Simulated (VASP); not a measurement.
# P2W: the relaxed cell at several levels

Aim: relax P2W at several levels and hold each cell against experiment. The levels: PBEsol, LDA, PBE, r2SCAN and PBEsol + D3(BJ). The start is a cell from a database of measured crystal structures.

Program: VASP 6.6.1. Level of theory: PBEsol; plane waves and PAW (P, W), in the first sound run; inputs show where later runs differ. Results are calculated unless marked as measured.

This is a report of a sequence of runs, with most program output left out.

## (1) The starting structure

Before any relaxation, the start is as follows. The structure is orthorhombic, space group Cmc2_1 (No. 36). The conventional cell has a = 3.165 Å, b = 11.160 Å, c = 4.973 Å, α = 90.00°, β = 90.00°, γ = 90.00°. Nearest to P lie 1 P at 2.15 Å and 4 W at 2.48 to 2.49 Å. Nearest to P lie 1 P at 2.15 Å and 3 W at 2.49 Å. W has 7 P at 2.48 to 2.49 Å nearest. Farther neighbours are not listed.

## (2) Relaxation with PBEsol

The start need not lie at this functional's minimum. ISIF = 3 frees volume, shape and positions, and EDIFFG sets the threshold on forces and stress at which the search stops. PBEsol restores the gradient expansion of exchange and is tuned for the cells of solids.

Input file INCAR:

```
SYSTEM = P2W
PREC = Accurate
ENCUT = 520
EDIFF = 1E-06
NELM = 100
ISMEAR = -1
SIGMA = 0.05
LREAL = .FALSE.
ALGO = Normal
GGA = PS
NBANDS = 22
LASPH = .TRUE.
LORBIT = 11
LWAVE = .FALSE.
LCHARG = .FALSE.
KPAR = 2
IBRION = 2
NSW = 60
ISIF = 3
EDIFFG = -0.01
```

Input file POSCAR:

```
P2W
1.0
    3.1649000000      0.0000000000      0.0000000000
    0.0000000000      0.0000000000      4.9732000000
    1.5824500000     -5.5799500000      0.0000000000
P W
4 2
Direct
    0.4299000000      0.1167000000      0.1402000000
    0.5701000000      0.6167000000      0.8598000000
    0.2980000000      0.8003000000      0.4040000000
    0.7020000000      0.3003000000      0.5960000000
    0.0931400000      0.0000000000      0.8137200000
    0.9068600000      0.5000000000      0.1862800000
```

Input file KPOINTS:

```
Automatic mesh
0
Gamma
7 5 7
0 0 0
```

The projector-augmented-wave data sets are P and W (PBE family, release 64).

Started as:

```sh
$ mpirun -np 2 vasp_std
```

Wall time 3 min (2 MPI ranks of AMD EPYC 7R43, shared host); peak memory 0.46 GiB; 5.8 min of CPU time.

The k-mesh is coarse for a metal. The PAW data sets were made with PBE, which is usual practice but a small mismatch for other functionals. The data set W keeps the semicore shell frozen, which is cheaper and a little less accurate. The run keeps the 4 symmetry operations of its start, so it cannot find a distortion of lower symmetry.

Step by step:

| step | energy less that of the first step (eV) | largest force (eV/Å) | pressure (GPa) | volume (Å³) |
| --- | --- | --- | --- | --- |
| 1 | 0.0000 | 0.1690 | -2.32 | 87.83 |
| 2 | 0.0163 | 0.2230 | 4.71 | 85.16 |
| 3 | -0.0084 | 0.1477 | 0.17 | 86.83 |
| 4 | -0.0094 | 0.0676 | -0.08 | 86.87 |
| 5 | -0.0095 | 0.0584 | -0.06 | 86.86 |
| 6 | -0.0098 | 0.0212 | -0.02 | 86.81 |
| 7 | -0.0098 | 0.0227 | -0.01 | 86.80 |
| 8 | -0.0099 | 0.0049 | 0.01 | 86.78 |

| conventional cell, symmetrised | before | after | change |
| --- | --- | --- | --- |
| a (Å) | 3.165 | 3.149 | -0.5 % |
| b (Å) | 11.160 | 11.129 | -0.3 % |
| c (Å) | 4.973 | 4.952 | -0.4 % |
| volume (Å³/atom) | 14.64 | 14.46 | -1.2 % |

The atoms that moved most (Å, as changes of fractional coordinates times the final cell):

| atom | dx | dy | dz | length |
| --- | --- | --- | --- | --- |
| P4 | 0.000 | 0.012 | -0.004 | 0.012 |
| P3 | 0.000 | -0.012 | -0.004 | 0.012 |

Final coordinates:

```
P W
1.0
     3.14896    0.00000    0.00000
     0.00000    0.00000    4.95236
     1.57448   -5.56466    0.00000
P W
4 2
Cartesian
  1.5745 -0.7807 0.5796
  3.1490 -4.7840 3.0558
  1.5745 -2.2598 3.9595
  3.1490 -3.3048 1.4833
  1.5745 -4.5286 0.0022
  3.1490 -1.0361 2.4783
```

Numbers from this step:

```yaml
electrons: 32
bands: 22
irreducible_k_points: 48
symmetry_operations: 4
free_energy_toten: -53.6728 eV
energy_at_zero_smearing: -53.6673 eV
fermi_energy: 9.272 eV
pressure: 0.01490 GPa
metallic: yes
scf_cycles_over_all_ionic_steps: 49
```

It ends with a largest force of 0.005 eV/Å and a pressure of 0.01 GPa. The volume lies -1.2 % from that of the database's start, which holds the thermal and zero-point expansion of its experiment. The conventional cell has a = 3.149, b = 11.129 and c = 4.952 Å.

## (3) Relaxation with LDA

This step: LDA; plane waves and PAW (P, W) (VASP 6.6.1).

LDA, the lowest rung, knows the local density alone.

Edit INCAR of step 2 so:

```diff
@@ -9,3 +9,3 @@
 ALGO = Normal
-GGA = PS
+GGA = CA
 NBANDS = 22
```

POSCAR is that of step 2.

KPOINTS is that of step 2.

Started as:

```sh
$ mpirun -np 2 vasp_std
```

Run time: 3.3 min. Hardware: 2 MPI ranks; peak memory 0.4 GiB; 6.4 min of CPU time.

The PAW data sets were made with PBE, though LDA sets exist; this is a small mismatch.

Step by step:

| step | energy less that of the first step (eV) | largest force (eV/Å) | pressure (GPa) | volume (Å³) |
| --- | --- | --- | --- | --- |
| 1 | 0.0000 | 0.1964 | -3.93 | 87.83 |
| 2 | 0.0576 | 0.3024 | 8.70 | 83.34 |
| 3 | -0.0206 | 0.1446 | 0.04 | 86.27 |
| 4 | -0.0206 | 0.1454 | 0.12 | 86.24 |
| 5 | -0.0216 | 0.0669 | -0.01 | 86.24 |
| 6 | -0.0216 | 0.0513 | 0.02 | 86.24 |
| 7 | -0.0218 | 0.0160 | -0.10 | 86.25 |
| 8 | -0.0219 | 0.0195 | -0.12 | 86.26 |
| 9 | -0.0219 | 0.0121 | 0.14 | 86.14 |
| 10 | -0.0219 | 0.0147 | 0.05 | 86.18 |
| 11 | -0.0219 | 0.0017 | -0.01 | 86.19 |

| conventional cell, symmetrised | before | after | change |
| --- | --- | --- | --- |
| a (Å) | 3.165 | 3.141 | -0.7 % |
| b (Å) | 11.160 | 11.100 | -0.5 % |
| c (Å) | 4.973 | 4.944 | -0.6 % |
| volume (Å³/atom) | 14.64 | 14.37 | -1.9 % |

The atoms that moved most (Å, as changes of fractional coordinates times the final cell):

| atom | dx | dy | dz | length |
| --- | --- | --- | --- | --- |
| P3 | 0.000 | -0.010 | -0.004 | 0.010 |
| P4 | 0.000 | 0.010 | -0.004 | 0.010 |

The relaxed structure:

```cif
data_structure
_symmetry_space_group_name_H-M 'P 1'
_symmetry_Int_Tables_number 1
_cell_length_a 3.1414
_cell_length_b 4.9437
_cell_length_c 5.7682
_cell_angle_alpha 90.000
_cell_angle_beta 74.199
_cell_angle_gamma 90.000
_cell_volume 86.19
loop_
_atom_site_label
_atom_site_type_symbol
_atom_site_fract_x
_atom_site_fract_y
_atom_site_fract_z
_atom_site_occupancy
P1 P 0.42991 0.11723 0.14018 1
P2 P 0.57009 0.61723 0.85982 1
P3 P 0.29712 0.79954 0.40575 1
P4 P 0.70288 0.29954 0.59425 1
W5 W 0.09310 0.00022 0.81380 1
W6 W 0.90690 0.50022 0.18620 1
```

This step gave:

- free energy (TOTEN): -55.5377 eV
- energy at zero smearing: -55.5323 eV
- Fermi energy: 9.246 eV
- pressure: -0.007109 GPa
- SCF cycles over all ionic steps: 60

It ends at 14.37 Å³/atom, -1.9 % from the start, with -0.01 GPa left. The conventional cell has a = 3.141, b = 11.100 and c = 4.944 Å.

## (4) Relaxation with PBE

This step: PBE; plane waves and PAW (P, W) (VASP 6.6.1).

PBE, the usual starting point, adds the gradient of the density.

Edit INCAR of step 3 so:

```diff
@@ -9,3 +9,3 @@
 ALGO = Normal
-GGA = CA
+GGA = PE
 NBANDS = 22
```

POSCAR is that of step 3.

KPOINTS is that of step 3.

Started as:

```sh
$ mpirun -np 2 vasp_std
```

Run time: 3.2 min. Hardware: 2 MPI ranks; peak memory 0.45 GiB; 6.4 min of CPU time.

Relaxation path:

| step | energy less that of the first step (eV) | largest force (eV/Å) | pressure (GPa) | volume (Å³) |
| --- | --- | --- | --- | --- |
| 1 | 0.0000 | 0.0892 | 3.02 | 87.83 |
| 2 | 0.0269 | 0.2237 | -5.10 | 91.38 |
| 3 | -0.0116 | 0.0586 | -0.01 | 89.06 |
| 4 | -0.0116 | 0.0578 | 0.04 | 89.04 |
| 5 | -0.0120 | 0.0227 | 0.06 | 89.07 |
| 6 | -0.0120 | 0.0214 | 0.06 | 89.08 |
| 7 | -0.0121 | 0.0137 | -0.08 | 89.16 |
| 8 | -0.0121 | 0.0141 | -0.08 | 89.15 |
| 9 | -0.0121 | 0.0063 | 0.06 | 89.10 |
| 10 | -0.0121 | 0.0048 | 0.02 | 89.12 |

| conventional cell, symmetrised | before | after | change |
| --- | --- | --- | --- |
| a (Å) | 3.165 | 3.185 | +0.6 % |
| b (Å) | 11.160 | 11.200 | +0.4 % |
| c (Å) | 4.973 | 4.997 | +0.5 % |
| volume (Å³/atom) | 14.64 | 14.85 | +1.5 % |

The relaxed structure:

```xyz
6
Lattice="3.1845 0.0000 0.0000 0.0000 0.0000 4.9973 1.5923 -5.6001 0.0000" Properties=species:S:1:pos:R:3 pbc="T T T"
P     1.5923   -0.7808    0.5849
P     3.1845   -4.8193    3.0835
P     1.5923   -2.2606    3.9979
P     3.1845   -3.3395    1.4992
W     1.5923   -4.5564   -0.0003
W     3.1845   -1.0437    2.4984
```

It ends at 14.85 Å³/atom, +1.5 % from the start, with 0.02 GPa left. The conventional cell has a = 3.185, b = 11.200 and c = 4.997 Å.

## (5) Relaxation with r2SCAN

This step: r2SCAN; plane waves and PAW (P, W) (VASP 6.6.1).

r2SCAN adds the kinetic-energy density, costs more than a GGA and is run with LASPH.

Edit INCAR of step 4 so:

```diff
@@ -9,5 +9,5 @@
 ALGO = Normal
-GGA = PE
+METAGGA = R2SCAN
+LASPH = .TRUE.
 NBANDS = 22
-LASPH = .TRUE.
 LORBIT = 11
```

POSCAR is that of step 4.

KPOINTS is that of step 4.

Started as:

```sh
$ mpirun -np 2 vasp_std
```

The job ended after 12 min (2 MPI ranks; peak memory 0.49 GiB; 25 min of CPU time).

Relaxation path:

| step | energy less that of the first step (eV) | largest force (eV/Å) | pressure (GPa) | volume (Å³) |
| --- | --- | --- | --- | --- |
| 1 | 0.0000 | 0.2217 | 0.62 | 87.83 |
| 2 | -0.0043 | 0.1271 | -0.77 | 88.55 |
| 3 | -0.0045 | 0.1136 | -0.54 | 88.42 |
| 4 | -0.0056 | 0.0481 | 0.58 | 88.10 |
| 5 | -0.0060 | 0.0510 | 0.21 | 88.21 |
| 6 | -0.0063 | 0.0335 | -0.08 | 88.35 |
| 7 | -0.0064 | 0.0221 | -0.02 | 88.32 |
| 8 | -0.0064 | 0.0077 | 0.01 | 88.31 |

| conventional cell, symmetrised | before | after | change |
| --- | --- | --- | --- |
| a (Å) | 3.165 | 3.179 | +0.5 % |
| b (Å) | 11.160 | 11.150 | -0.1 % |
| c (Å) | 4.973 | 4.982 | +0.2 % |
| volume (Å³/atom) | 14.64 | 14.72 | +0.6 % |

The atoms that moved most (Å, as changes of fractional coordinates times the final cell):

| atom | dx | dy | dz | length |
| --- | --- | --- | --- | --- |
| P3 | 0.000 | 0.017 | 0.002 | 0.017 |
| P4 | 0.000 | -0.017 | 0.002 | 0.017 |
| P1 | 0.000 | 0.009 | 0.002 | 0.009 |
| P2 | 0.000 | -0.009 | 0.002 | 0.009 |

Final coordinates:

```xyz
6
Lattice="3.1794 0.0000 0.0000 0.0000 0.0000 4.9823 1.5897 -5.5751 0.0000" Properties=species:S:1:pos:R:3 pbc="T T T"
P     1.5897   -0.7730    0.5839
P     3.1794   -4.8022    3.0750
P     1.5897   -2.2355    3.9893
P     3.1794   -3.3396    1.4981
W     1.5897   -4.5356   -0.0044
W     3.1794   -1.0395    2.4867
```

It ends at 14.72 Å³/atom, +0.6 % from the start, with 0.01 GPa left. The conventional cell has a = 3.179, b = 11.150 and c = 4.982 Å.

## (6) Relaxation with PBEsol + D3(BJ)

This step: PBEsol with D3(BJ); plane waves and PAW (P, W) (VASP 6.6.1).

A dispersion term adds the long-range attraction that semilocal functionals lack. D3 with Becke-Johnson damping keeps a finite attraction at short range.

Edit INCAR of step 5 so:

```diff
@@ -9,5 +9,6 @@
 ALGO = Normal
-METAGGA = R2SCAN
+GGA = PS
+IVDW = 12
+NBANDS = 22
 LASPH = .TRUE.
-NBANDS = 22
 LORBIT = 11
```

POSCAR is that of step 5.

KPOINTS is that of step 5.

Started as:

```sh
$ mpirun -np 2 vasp_std
```

The job ended after 3.9 min (2 MPI ranks; peak memory 0.49 GiB).

It ends at 14.06 Å³/atom, -4.0 % from the start, with -0.06 GPa left. The conventional cell has a = 3.115, b = 11.056 and c = 4.898 Å. Against plain PBEsol, the dispersion term moves a by -1.1 %, b by -0.7 % and c by -1.1 %.

## (7) The cells as a table

This step: relaxed cells at several levels; plane waves and PAW (VASP 6.6.1).

This step runs nothing: it gathers the runs above.

Lengths are those of the conventional cell; cost is the wall time of each run, as given at its step, times its ranks, without the set-up around it. Results by level, by row:

| level | volume (Å³/atom) | change from the start (%) | a (Å) | b (Å) | c (Å) | cost (core minutes) |
| --- | --- | --- | --- | --- | --- | --- |
| PBEsol | 14.46 | -1.2 | 3.149 | 11.13 | 4.952 | 5.9 |
| LDA | 14.37 | -1.9 | 3.141 | 11.1 | 4.944 | 6.57 |
| PBE | 14.85 | 1.5 | 3.185 | 11.2 | 4.997 | 6.47 |
| r2SCAN | 14.72 | 0.6 | 3.179 | 11.15 | 4.982 | 24.7 |
| PBEsol + D3(BJ) | 14.06 | -4 | 3.115 | 11.06 | 4.898 | 7.77 |

## (8) Outcome

```
volume, PBEsol          : 14.46 Å³/atom
volume, LDA             : 14.37 Å³/atom
volume, PBE             : 14.85 Å³/atom
volume, r2SCAN          : 14.72 Å³/atom
volume, PBEsol + D3(BJ) : 14.06 Å³/atom
```

What this shows: For P2W the levels give volumes between 14.06 Å³/atom (PBEsol + D3(BJ)) and 14.85 Å³/atom (PBE), a spread of 5.7 %, while the cost of the finished runs spans a factor of 4.2. Against the volume of the start, a cell from experiment, r2SCAN comes nearest (+0.6 %) and PBEsol + D3(BJ) lies farthest (-4.0 %); thermal expansion is in that cell alone. Within 2 % of it: PBEsol, LDA, PBE and r2SCAN. The costs hold the number of ionic steps as well as the price of the functional. Against the listed lengths the levels give a from -1.6 % to +0.6 %, b from -0.9 % to +0.4 % and c from -1.5 % to +0.5 %. Adding D3(BJ) to PBEsol changes the volume by -2.8 % (a by -1.1 %, b by -0.7 % and c by -1.1 %). Within 0.02 Å all end in space group Cmc2_1; the runs can't lower the symmetry of the start. The k-sampling is coarse for a metal, so the Fermi level, pressures and the shape of the cell carry errors. Spin-orbit coupling is left out. Each is a single relaxation on the plane waves of the start cell, so larger changes of volume carry a basis-set error that was not tested here. Zero-point and thermal expansion are not included.

[Lines on the potential files, build, host, timing and source positions are cut from VASP's logs without a mark.]

[Logs are printed without paths, hosts, clocks, repeated set-up lines and the standing remarks that a program may print on its own settings, such as how far it seeks lower states.]

[Hosts, paths, dates, database ids (printed as entryN), source tags and the programs' standing remarks are cut or masked in the printed files.]

[A measured line is paired with the nearest computed mode of its activity, which favours agreement.]

[In band tables of VASP the shares of atoms and orbitals are scaled to a sum of 1 inside the atoms' spheres.]
